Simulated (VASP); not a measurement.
# EuTiO3: how numerical settings change the zone-centre modes, part 2 of 3

Aim: test the modes of EuTiO3 against the numerical settings. The starting structure is a measured crystal structure from the Crystallography Open Database.

VASP 6.6.1.

### Step 2. Reference modes (continued)

Level of this step: LDA, DFT+U (Eu f 6 eV, Ti d 4 eV), spin-polarised from a ferromagnetic start; plane waves and PAW (Eu, Ti_sv, O) (VASP).

OUTCAR, selected parts (step 2):

```text
ion  position               nearest neighbor table
   1  0.000  0.000  0.000-   3 2.75   4 2.75   5 2.75   3 2.75   4 2.75   4 2.75   5 2.75   4 2.75
                             3 2.75   5 2.75   3 2.75   5 2.75
   2  0.500  0.500  0.500-   3 1.94   4 1.94   5 1.94   5 1.94   3 1.94   4 1.94
   3  0.500  0.000  0.500-   2 1.94   2 1.94   1 2.75   1 2.75   1 2.75   1 2.75
   4  0.000  0.500  0.500-   2 1.94   2 1.94   1 2.75   1 2.75   1 2.75   1 2.75
   5  0.500  0.500  0.000-   2 1.94   2 1.94   1 2.75   1 2.75   1 2.75   1 2.75

  LATTYP: Found a simple cubic cell.
 ALAT       =     3.8830152061

 Subroutine GETGRP returns: Found 48 space group operations
 (whereof 48 operations were pure point group operations)

The static configuration has the point symmetry O_h .

 Found     20 irreducible k-points:

   k-points           NKPTS =     20   k-points in BZ     NKDIM =     20   number of bands    NBANDS=     37

   dimension x,y,z NGX =    30 NGY =   30 NGZ =   30
   dimension x,y,z NGXF=    60 NGYF=   60 NGZF=   60

   ENCUT  =  520.0 eV  38.22 Ry    6.18 a.u.   7.22  7.22  7.22*2*pi/ulx,y,z

   NELECT =      47.0000    total number of electrons

 k-points in reciprocal lattice and weights: Automatic mesh
   0.00000000  0.00000000  0.00000000       0.005
   0.16666667  0.00000000  0.00000000       0.028
   0.33333333  0.00000000  0.00000000       0.028
   0.50000000  0.00000000  0.00000000       0.014
   0.16666667  0.16666667  0.00000000       0.056
   0.33333333  0.16666667  0.00000000       0.111
   0.50000000  0.16666667  0.00000000       0.056
   0.33333333  0.33333333  0.00000000       0.056
   0.50000000  0.33333333  0.00000000       0.056
[...]
0.50000000  0.50000000  0.33333333       0.028
   0.50000000  0.50000000  0.50000000       0.005

atom =   1  type =  1  l = 3

 onsite density matrix

spin component  1

  0.9797 -0.0000 -0.0029  0.0000  0.0000 -0.0000 -0.0000
 -0.0000  0.9399 -0.0000 -0.0000 -0.0000 -0.0000 -0.0000
 -0.0029 -0.0000  0.9812 -0.0000 -0.0000  0.0000  0.0000
  0.0000 -0.0000 -0.0000  0.9774 -0.0000  0.0000 -0.0000
  0.0000 -0.0000 -0.0000 -0.0000  0.9812 -0.0000  0.0029
 -0.0000 -0.0000  0.0000  0.0000 -0.0000  0.9835 -0.0000
 -0.0000 -0.0000  0.0000 -0.0000  0.0029 -0.0000  0.9797

spin component  2

  0.0024  0.0000 -0.0015  0.0000 -0.0000  0.0000  0.0000
  0.0000  0.0015  0.0000  0.0000 -0.0000  0.0000  0.0000
 -0.0015  0.0000  0.0032  0.0000  0.0000 -0.0000  0.0000
  0.0000  0.0000  0.0000  0.0013 -0.0000  0.0000 -0.0000
 -0.0000 -0.0000  0.0000 -0.0000  0.0032  0.0000  0.0015
  0.0000  0.0000 -0.0000  0.0000  0.0000  0.0043  0.0000
  0.0000  0.0000  0.0000 -0.0000  0.0015  0.0000  0.0024

 occupancies and eigenvectors

  o =  0.0013  v =  0.0000  0.0000  0.0000  0.0000  0.0000  0.0000  0.0000  0.0000  0.0000  0.0000 -1.0000  0.0000  0.0001 -0.0000      0.0000  0.0000  0.0000  0.0000  0.0000  0.0000  0.0000  0.0000  0.0000  0.0000  0.0000  0.0000  0.0000  0.0000
  o =  0.0013  v =  0.0000  0.0000  0.0000  0.0000  0.0000  0.0000  0.0000  0.0000  0.0000  0.0000  0.0001  0.6124 -0.0000 -0.7905      0.0000  0.0000  0.0000  0.0000  0.0000  0.0000  0.0000  0.0000  0.0000  0.0000  0.0000  0.0000  0.0000  0.0000
  o =  0.0013  v =  0.0000  0.0000  0.0000  0.0000  0.0000  0.0000  0.0000 -0.7906 -0.0000 -0.6124 -0.0000  0.0000  0.0000 -0.0000      0.0000  0.0000  0.0000  0.0000  0.0000  0.0000  0.0000  0.0000  0.0000  0.0000  0.0000  0.0000  0.0000  0.0000
  o =  0.0015  v =  0.0000  0.0000  0.0000  0.0000  0.0000  0.0000  0.0000  0.0000 -1.0000  0.0000 -0.0000  0.0000  0.0000 -0.0000      0.0000  0.0000  0.0000  0.0000  0.0000  0.0000  0.0000  0.0000  0.0000  0.0000  0.0000  0.0000  0.0000  0.0000
  o =  0.0043  v =  0.0000  0.0000  0.0000  0.0000  0.0000  0.0000  0.0000 -0.0000  0.0000  0.0000  0.0001 -0.0000  1.0000 -0.0000      0.0000  0.0000  0.0000  0.0000  0.0000  0.0000  0.0000  0.0000  0.0000  0.0000  0.0000  0.0000  0.0000  0.0000
  o =  0.0043  v =  0.0000  0.0000  0.0000  0.0000  0.0000  0.0000  0.0000  0.0000 -0.0000 -0.0000  0.0000  0.7905  0.0000  0.6124      0.0000  0.0000  0.0000  0.0000  0.0000  0.0000  0.0000  0.0000  0.0000  0.0000  0.0000  0.0000  0.0000  0.0000
  o =  0.0043  v =  0.0000  0.0000  0.0000  0.0000  0.0000  0.0000  0.0000 -0.6124 -0.0000  0.7906 -0.0000  0.0000 -0.0000  0.0000      0.0000  0.0000  0.0000  0.0000  0.0000  0.0000  0.0000  0.0000  0.0000  0.0000  0.0000  0.0000  0.0000  0.0000
  o =  0.9399  v =  0.0000  1.0000  0.0000 -0.0000  0.0000  0.0000  0.0000  0.0000  0.0000  0.0000  0.0000  0.0000  0.0000  0.0000      0.0000  0.0000  0.0000  0.0000  0.0000  0.0000  0.0000  0.0000  0.0000  0.0000  0.0000  0.0000  0.0000  0.0000
  o =  0.9774  v = -0.0000  0.0000 -0.0000  1.0000  0.0042 -0.0011 -0.0054  0.0000  0.0000  0.0000  0.0000  0.0000  0.0000  0.0000      0.0000  0.0000  0.0000  0.0000  0.0000  0.0000  0.0000  0.0000  0.0000  0.0000  0.0000  0.0000  0.0000  0.0000
  o =  0.9774  v =  0.0000  0.0000  0.0000  0.0068 -0.6132 -0.0000  0.7899  0.0000  0.0000  0.0000  0.0000  0.0000  0.0000  0.0000      0.0000  0.0000  0.0000  0.0000  0.0000  0.0000  0.0000  0.0000  0.0000  0.0000  0.0000  0.0000  0.0000  0.0000
  o =  0.9774  v =  0.7906 -0.0000  0.6124  0.0000  0.0000 -0.0000 -0.0000  0.0000  0.0000  0.0000  0.0000  0.0000  0.0000  0.0000      0.0000  0.0000  0.0000  0.0000  0.0000  0.0000  0.0000  0.0000  0.0000  0.0000  0.0000  0.0000  0.0000  0.0000
  o =  0.9835  v =  0.0000 -0.0000 -0.0000  0.0011 -0.0018  1.0000 -0.0014  0.0000  0.0000  0.0000  0.0000  0.0000  0.0000  0.0000      0.0000  0.0000  0.0000  0.0000  0.0000  0.0000  0.0000  0.0000  0.0000  0.0000  0.0000  0.0000  0.0000  0.0000
  o =  0.9835  v = -0.0000 -0.0000  0.0000  0.0000  0.7899  0.0022  0.6133  0.0000  0.0000  0.0000  0.0000  0.0000  0.0000  0.0000      0.0000  0.0000  0.0000  0.0000  0.0000  0.0000  0.0000  0.0000  0.0000  0.0000  0.0000  0.0000  0.0000  0.0000
  o =  0.9835  v = -0.6124 -0.0000  0.7906  0.0000 -0.0000  0.0000 -0.0000  0.0000  0.0000  0.0000  0.0000  0.0000  0.0000  0.0000      0.0000  0.0000  0.0000  0.0000  0.0000  0.0000  0.0000  0.0000  0.0000  0.0000  0.0000  0.0000  0.0000  0.0000

atom =   2  type =  2  l = 2

 onsite density matrix

spin component  1

  0.1195  0.0000  0.0000 -0.0000 -0.0000
  0.0000  0.1195 -0.0000 -0.0000 -0.0000
  0.0000 -0.0000  0.2599 -0.0000  0.0001
 -0.0000 -0.0000 -0.0000  0.1194  0.0000
 -0.0000 -0.0000  0.0001  0.0000  0.2600

spin component  2

  0.1049  0.0000 -0.0000 -0.0000 -0.0000
  0.0000  0.1049 -0.0000 -0.0000 -0.0000
 -0.0000 -0.0000  0.2580 -0.0000  0.0001
 -0.0000 -0.0000 -0.0000  0.1048  0.0000
 -0.0000 -0.0000  0.0001  0.0000  0.2581

[...]
1.941508  0.000000  1.941508     0.004700    0.907200    0.000000
      0.000000  1.941508  1.941508    -0.016291   -0.261740   -0.000000
      1.941508  1.941508  0.000000     0.004700   -0.261740    0.000000

   4 f  =    7.756483 THz    48.735418 2PiTHz  258.728414 cm-1    32.078221 meV
             X         Y         Z           dx          dy          dz
      0.000000  0.000000  0.000000     0.006669   -0.000443    0.172526
      1.941508  1.941508  1.941508    -0.031053    0.002064   -0.803397
      1.941508  0.000000  1.941508     0.015461   -0.000147    0.400004
      0.000000  1.941508  1.941508     0.002215   -0.001028    0.400004
      1.941508  1.941508  0.000000     0.015461   -0.001028    0.057293

   5 f  =    7.756483 THz    48.735418 2PiTHz  258.728414 cm-1    32.078221 meV
             X         Y         Z           dx          dy          dz
      0.000000  0.000000  0.000000     0.163723   -0.054431   -0.006468
      1.941508  1.941508  1.941508    -0.762406    0.253467    0.030120
      1.941508  0.000000  1.941508     0.379595   -0.018075   -0.014997
      0.000000  1.941508  1.941508     0.054369   -0.126199   -0.014997
      1.941508  1.941508  0.000000     0.379595   -0.126199   -0.002148

   6 f  =    7.756483 THz    48.735418 2PiTHz  258.728414 cm-1    32.078221 meV
             X         Y         Z           dx          dy          dz
      0.000000  0.000000  0.000000     0.054407    0.163850   -0.001682
      1.941508  1.941508  1.941508    -0.253354   -0.762998    0.007832
      1.941508  0.000000  1.941508     0.126143    0.054412   -0.003900
      0.000000  1.941508  1.941508     0.018067    0.379890   -0.003900
      1.941508  1.941508  0.000000     0.126143    0.379890   -0.000559

   7 f  =    6.444457 THz    40.491718 2PiTHz  214.963950 cm-1    26.652121 meV
             X         Y         Z           dx          dy          dz
      0.000000  0.000000  0.000000     0.000000    0.000000    0.000000
      1.941508  1.941508  1.941508     0.000000   -0.000000    0.000000
      1.941508  0.000000  1.941508    -0.533935   -0.000000    0.397703
      0.000000  1.941508  1.941508     0.000000    0.238214   -0.397703
      1.941508  1.941508  0.000000     0.533935   -0.238214    0.000000

   8 f  =    6.444457 THz    40.491718 2PiTHz  214.963950 cm-1    26.652121 meV
             X         Y         Z           dx          dy          dz
      0.000000  0.000000  0.000000    -0.000000   -0.000000    0.000000
      1.941508  1.941508  1.941508     0.000000    0.000000   -0.000000
      1.941508  0.000000  1.941508     0.422229    0.000000    0.567205
      0.000000  1.941508  1.941508     0.000000   -0.000571   -0.567205
      1.941508  1.941508  0.000000    -0.422229    0.000571   -0.000000

   9 f  =    6.444457 THz    40.491718 2PiTHz  214.963950 cm-1    26.652121 meV
             X         Y         Z           dx          dy          dz
      0.000000  0.000000  0.000000     0.000000   -0.000000   -0.000000
      1.941508  1.941508  1.941508    -0.000000    0.000000   -0.000000
      1.941508  0.000000  1.941508    -0.191404    0.000000    0.141811
      0.000000  1.941508  1.941508     0.000000   -0.665773   -0.141811
      1.941508  1.941508  0.000000     0.191404    0.665773   -0.000000

  10 f  =    2.791127 THz    17.537166 2PiTHz   93.101965 cm-1    11.543167 meV
             X         Y         Z           dx          dy          dz
      0.000000  0.000000  0.000000    -0.588849   -0.063487   -0.000004
      1.941508  1.941508  1.941508     0.348713    0.037597    0.000002
      1.941508  0.000000  1.941508     0.453564    0.035551    0.000003
      0.000000  1.941508  1.941508     0.329736    0.048901    0.000003
      1.941508  1.941508  0.000000     0.453564    0.048901    0.000002

  11 f  =    2.791127 THz    17.537166 2PiTHz   93.101965 cm-1    11.543167 meV
             X         Y         Z           dx          dy          dz
      0.000000  0.000000  0.000000    -0.002412    0.022406   -0.591832
      1.941508  1.941508  1.941508     0.001428   -0.013269    0.350480
      1.941508  0.000000  1.941508     0.001858   -0.012547    0.455862
      0.000000  1.941508  1.941508     0.001350   -0.017258    0.455862
      1.941508  1.941508  0.000000     0.001858   -0.017258    0.331407

  12 f  =    2.791127 THz    17.537166 2PiTHz   93.101965 cm-1    11.543167 meV
             X         Y         Z           dx          dy          dz
      0.000000  0.000000  0.000000     0.063442   -0.588422   -0.022536
      1.941508  1.941508  1.941508    -0.037570    0.348460    0.013345
      1.941508  0.000000  1.941508    -0.048866    0.329497    0.017358
      0.000000  1.941508  1.941508    -0.035525    0.453235    0.017358
      1.941508  1.941508  0.000000    -0.048866    0.453235    0.012619

  13 f/i=    0.018195 THz     0.114322 2PiTHz    0.606920 cm-1     0.075248 meV
             X         Y         Z           dx          dy          dz
      0.000000  0.000000  0.000000    -0.212992   -0.757544    0.003440
      1.941508  1.941508  1.941508    -0.118312   -0.420799    0.001911
      1.941508  0.000000  1.941508    -0.067998   -0.242479    0.001098
      0.000000  1.941508  1.941508    -0.068176   -0.241848    0.001098
      1.941508  1.941508  0.000000    -0.067998   -0.241848    0.001101

  14 f/i=    0.018195 THz     0.114322 2PiTHz    0.606920 cm-1     0.075248 meV
             X         Y         Z           dx          dy          dz
      0.000000  0.000000  0.000000     0.757552   -0.212991    0.000619
      1.941508  1.941508  1.941508     0.420803   -0.118312    0.000344
      1.941508  0.000000  1.941508     0.241850   -0.068175    0.000198
      0.000000  1.941508  1.941508     0.242482   -0.067998    0.000198
      1.941508  1.941508  0.000000     0.241850   -0.067998    0.000198

  15 f/i=    0.018195 THz     0.114322 2PiTHz    0.606920 cm-1     0.075248 meV
             X         Y         Z           dx          dy          dz
      0.000000  0.000000  0.000000     0.000335    0.003479    0.786917
      1.941508  1.941508  1.941508     0.000186    0.001933    0.437115
      1.941508  0.000000  1.941508     0.000107    0.001114    0.251225
      0.000000  1.941508  1.941508     0.000107    0.001111    0.251225
      1.941508  1.941508  0.000000     0.000107    0.001111    0.251881

 ELASTIC MODULI CONTR FROM IONIC RELAXATION (kBar)
 Direction    XX          YY          ZZ          XY          YZ          ZX
 --------------------------------------------------------------------------------
 XX           0.0000      0.0000      0.0000      0.0000      0.0000      0.0000
 YY           0.0000      0.0000      0.0000      0.0000      0.0000      0.0000
 ZZ           0.0000      0.0000      0.0000      0.0000      0.0000      0.0000
 XY           0.0000      0.0000      0.0000      0.0000      0.0000      0.0000
 YZ           0.0000      0.0000      0.0000      0.0000      0.0000      0.0000
 ZX           0.0000      0.0000      0.0000      0.0000      0.0000      0.0000
 --------------------------------------------------------------------------------

 total charge
# of ion       s       p       d       f       tot
--------------------------------------------------
    1        2.012   5.732   0.247   6.832  14.823
    2        2.248   6.357   1.678   0.000  10.283
    3        1.551   3.488   0.000   0.000   5.039
    4        1.551   3.488   0.000   0.000   5.039
    5        1.551   3.488   0.000   0.000   5.039
--------------------------------------------------
tot          8.913  22.552   1.925   6.832  40.222

 magnetization (x)
# of ion       s       p       d       f       tot
--------------------------------------------------
    1       -0.012  -0.094   0.031   6.797   6.723
    2        0.000   0.001   0.047   0.000   0.048
    3       -0.001  -0.017   0.000   0.000  -0.018
    4       -0.001  -0.017   0.000   0.000  -0.018
    5       -0.001  -0.017   0.000   0.000  -0.018
--------------------------------------------------
tot         -0.013  -0.144   0.079   6.797   6.719

[... 6 further parts left out ...]
[key lines of the parts left out:]
E-fermi :   5.8547
```

The last energy, forces, stress and levels in OUTCAR belong to the last displaced cell, not to the cell of POSCAR. The PAW data sets were made with PBE, a small mismatch for LDA.

Reference: the zone-centre modes are T1u (3) 609.5, T1u (2) 258.7, T2u 215.0, T1u (1) 93.1 cm⁻¹.

### Step 3. Modes with a 3×3×3 mesh

Against step 2 the input has a 3×3×3 mesh (also changed: KPAR).

INCAR

```
SYSTEM = EuTiO3
PREC = Accurate
ENCUT = 520
EDIFF = 1E-08
NELM = 150
ISMEAR = 0
SIGMA = 0.03
LREAL = .FALSE.
ALGO = Normal
GGA = CA
NBANDS = 37
ISPIN = 2
MAGMOM = 7 1 0 0 0
LDAU = .TRUE.
LDAUTYPE = 2
LDAUL = 3 2 -1
LDAUU = 6 4 0
LDAUJ = 0 0 0
LDAUPRINT = 1
LASPH = .TRUE.
LMAXMIX = 6
AMIX = 0.2
BMIX = 1E-04
AMIX_MAG = 0.8
BMIX_MAG = 1E-04
LORBIT = 11
LWAVE = .FALSE.
LCHARG = .FALSE.
KPAR = 2
IBRION = 6
NFREE = 2
POTIM = 0.015
NSW = 1
ISIF = 2
```

POSCAR

```
EuTiO3
1.0
    3.8830152061      0.0000000000      0.0000000000
    0.0000000000      3.8830152061      0.0000000000
    0.0000000000      0.0000000000      3.8830152061
Eu Ti O
1 1 3
Direct
    0.0000000000      0.0000000000      0.0000000000
    0.5000000000      0.5000000000      0.5000000000
    0.5000000000      0.0000000000      0.5000000000
    0.0000000000      0.5000000000      0.5000000000
    0.5000000000      0.5000000000      0.0000000000
```

KPOINTS

```
Automatic mesh
0
Gamma
3 3 3
0 0 0
```

Potentials, in the order of the species: Eu, Ti_sv and O (PBE family, release 64).

Launch:

```bash
$ mpirun -np 8 vasp_std
```

Output:

```text
[banner, memory and clock lines left out]
running    8 mpi-ranks, on    1 nodes
[...]
[... a notice as in an earlier step ...]

 [... a notice as in an earlier step ...]

 LDA part: xc-table for (Slater(with rela. corr.)+CA(PZ))
 , standard interpolation
|                                                                             |
|           W    W    AA    RRRRR   N    N  II  N    N   GGGG   !!!           |
|           W    W   A  A   R    R  NN   N  II  NN   N  G    G  !!!           |
|           W    W  A    A  R    R  N N  N  II  N N  N  G       !!!           |
|           W WW W  AAAAAA  RRRRR   N  N N  II  N  N N  G  GGG   !            |
|           WW  WW  A    A  R   R   N   NN  II  N   NN  G    G                |
|           W    W  A    A  R    R  N    N  II  N    N   GGGG   !!!           |
|                                                                             |
|     The number of bands has been changed from the values supplied in        |
|     The orbitals not found in the WAVECAR file will be initialized with     |
[...]
DAV:   3    -0.478364917646E+02   -0.57914E+02   -0.56816E+02  1040   0.172E+02
DAV:   4    -0.532031815375E+02   -0.53667E+01   -0.53386E+01  1224   0.375E+01
[...]
DAV:  22    -0.499780060022E+02   -0.63243E-07   -0.69272E-07   992   0.108E-02    0.124E-02
DAV:  23    -0.499780060200E+02   -0.17734E-07   -0.65320E-08   976   0.219E-03    0.147E-02
DAV:  24    -0.499780060234E+02   -0.34133E-08   -0.31535E-09   544   0.914E-04
   1 F= -.49978006E+02 E0= -.49978006E+02  d E =-.651138E-18  mag=     7.0000
[... from here on, the cycles between the ionic steps are left out ...]
   2 F= -.49977713E+02 E0= -.49977713E+02  d E =-.583719E-18  mag=     7.0000
   3 F= -.49977713E+02 E0= -.49977713E+02  d E =-.572200E-18  mag=     7.0000
   4 F= -.49977250E+02 E0= -.49977250E+02  d E =-.302637E-18  mag=     7.0000
   5 F= -.49977250E+02 E0= -.49977250E+02  d E =-.303473E-18  mag=     7.0000
   6 F= -.49977713E+02 E0= -.49977713E+02  d E =-.757765E-18  mag=     7.0000
   7 F= -.49977713E+02 E0= -.49977713E+02  d E =-.765263E-18  mag=     7.0000
   8 F= -.49976089E+02 E0= -.49976089E+02  d E =-.314413E-18  mag=     7.0000
   9 F= -.49976089E+02 E0= -.49976089E+02  d E =-.323346E-18  mag=     7.0000
 Finite differences progress:
  Degree of freedom:   4/  4
  Displacement:        2/  2
  Total:               8/  8
```

The job ended after 35 s (8 MPI ranks of Intel Xeon 6975P-C (Granite Rapids), shared host; peak memory 1.2 GiB).

From OUTCAR (step 3):

```text
  Total        0.1107944      0.1271573      0.1107944     -0.0000000      0.0000000      0.0000000
  in kB        3.0319447      3.4797222      3.0319447     -0.0000000      0.0000000      0.0000000
  external PRESSURE =       3.1812039 kB  Pullay stress =       0.0000000 kB

 POSITION                                       TOTAL-FORCE (eV/Angst)
 -----------------------------------------------------------------------------------
      0.00000      0.00000      0.00000        -0.000000     -0.011529     -0.000000
      1.94151      1.94151      1.94151        -0.000000     -0.082191     -0.000000
      1.94151     -0.01500      1.94151         0.000000      0.255449      0.000000
      0.00000      1.94151      1.94151        -0.000000     -0.080865     -0.000000
      1.94151      1.94151      0.00000        -0.000000     -0.080865     -0.000000
 -----------------------------------------------------------------------------------
    total drift:                                0.000000     -0.000014     -0.000000

  FREE ENERGIE OF THE ION-ELECTRON SYSTEM (eV)
  ---------------------------------------------------
  free  energy   TOTEN  =       -49.9760886077 eV

  energy  without entropy=      -49.9760886077  energy(sigma->0) =      -49.97608861

 magnetization (x)
# of ion       s       p       d       f       tot
--------------------------------------------------
    1       -0.012  -0.094   0.031   6.789   6.714
    2        0.000   0.001   0.059   0.000   0.060
    3       -0.001  -0.017   0.000   0.000  -0.018
    4       -0.001  -0.017   0.000   0.000  -0.018
    5       -0.001  -0.017   0.000   0.000  -0.018
--------------------------------------------------
tot         -0.013  -0.146   0.089   6.789   6.719

[... 1 part as in an earlier step ...]

[... 2 further parts left out ...]
[key lines of the parts left out:]
E-fermi :   5.8310
```

The last energy, forces and stress in OUTCAR belong to the last displaced cell, not to that of POSCAR.

With a 3×3×3 mesh the modes are T1u (3) 598.0, T1u (2) 190.5, T2u 163.2, T1u (1) 20.7 cm⁻¹; the largest shift is -72.4 cm⁻¹, in T1u (1), from the reference.

[end of part 2 of 3]

[Lines on the potential files, build, host, timing and source positions are cut from VASP's logs without a mark.]

[Logs are printed without paths, hosts, clocks, repeated set-up lines and the standing remarks that a program may print on its own settings, such as how far it seeks lower states.]

[Hosts, paths, dates, database ids (printed as entryN), source tags and the programs' standing remarks are cut or masked in the printed files.]
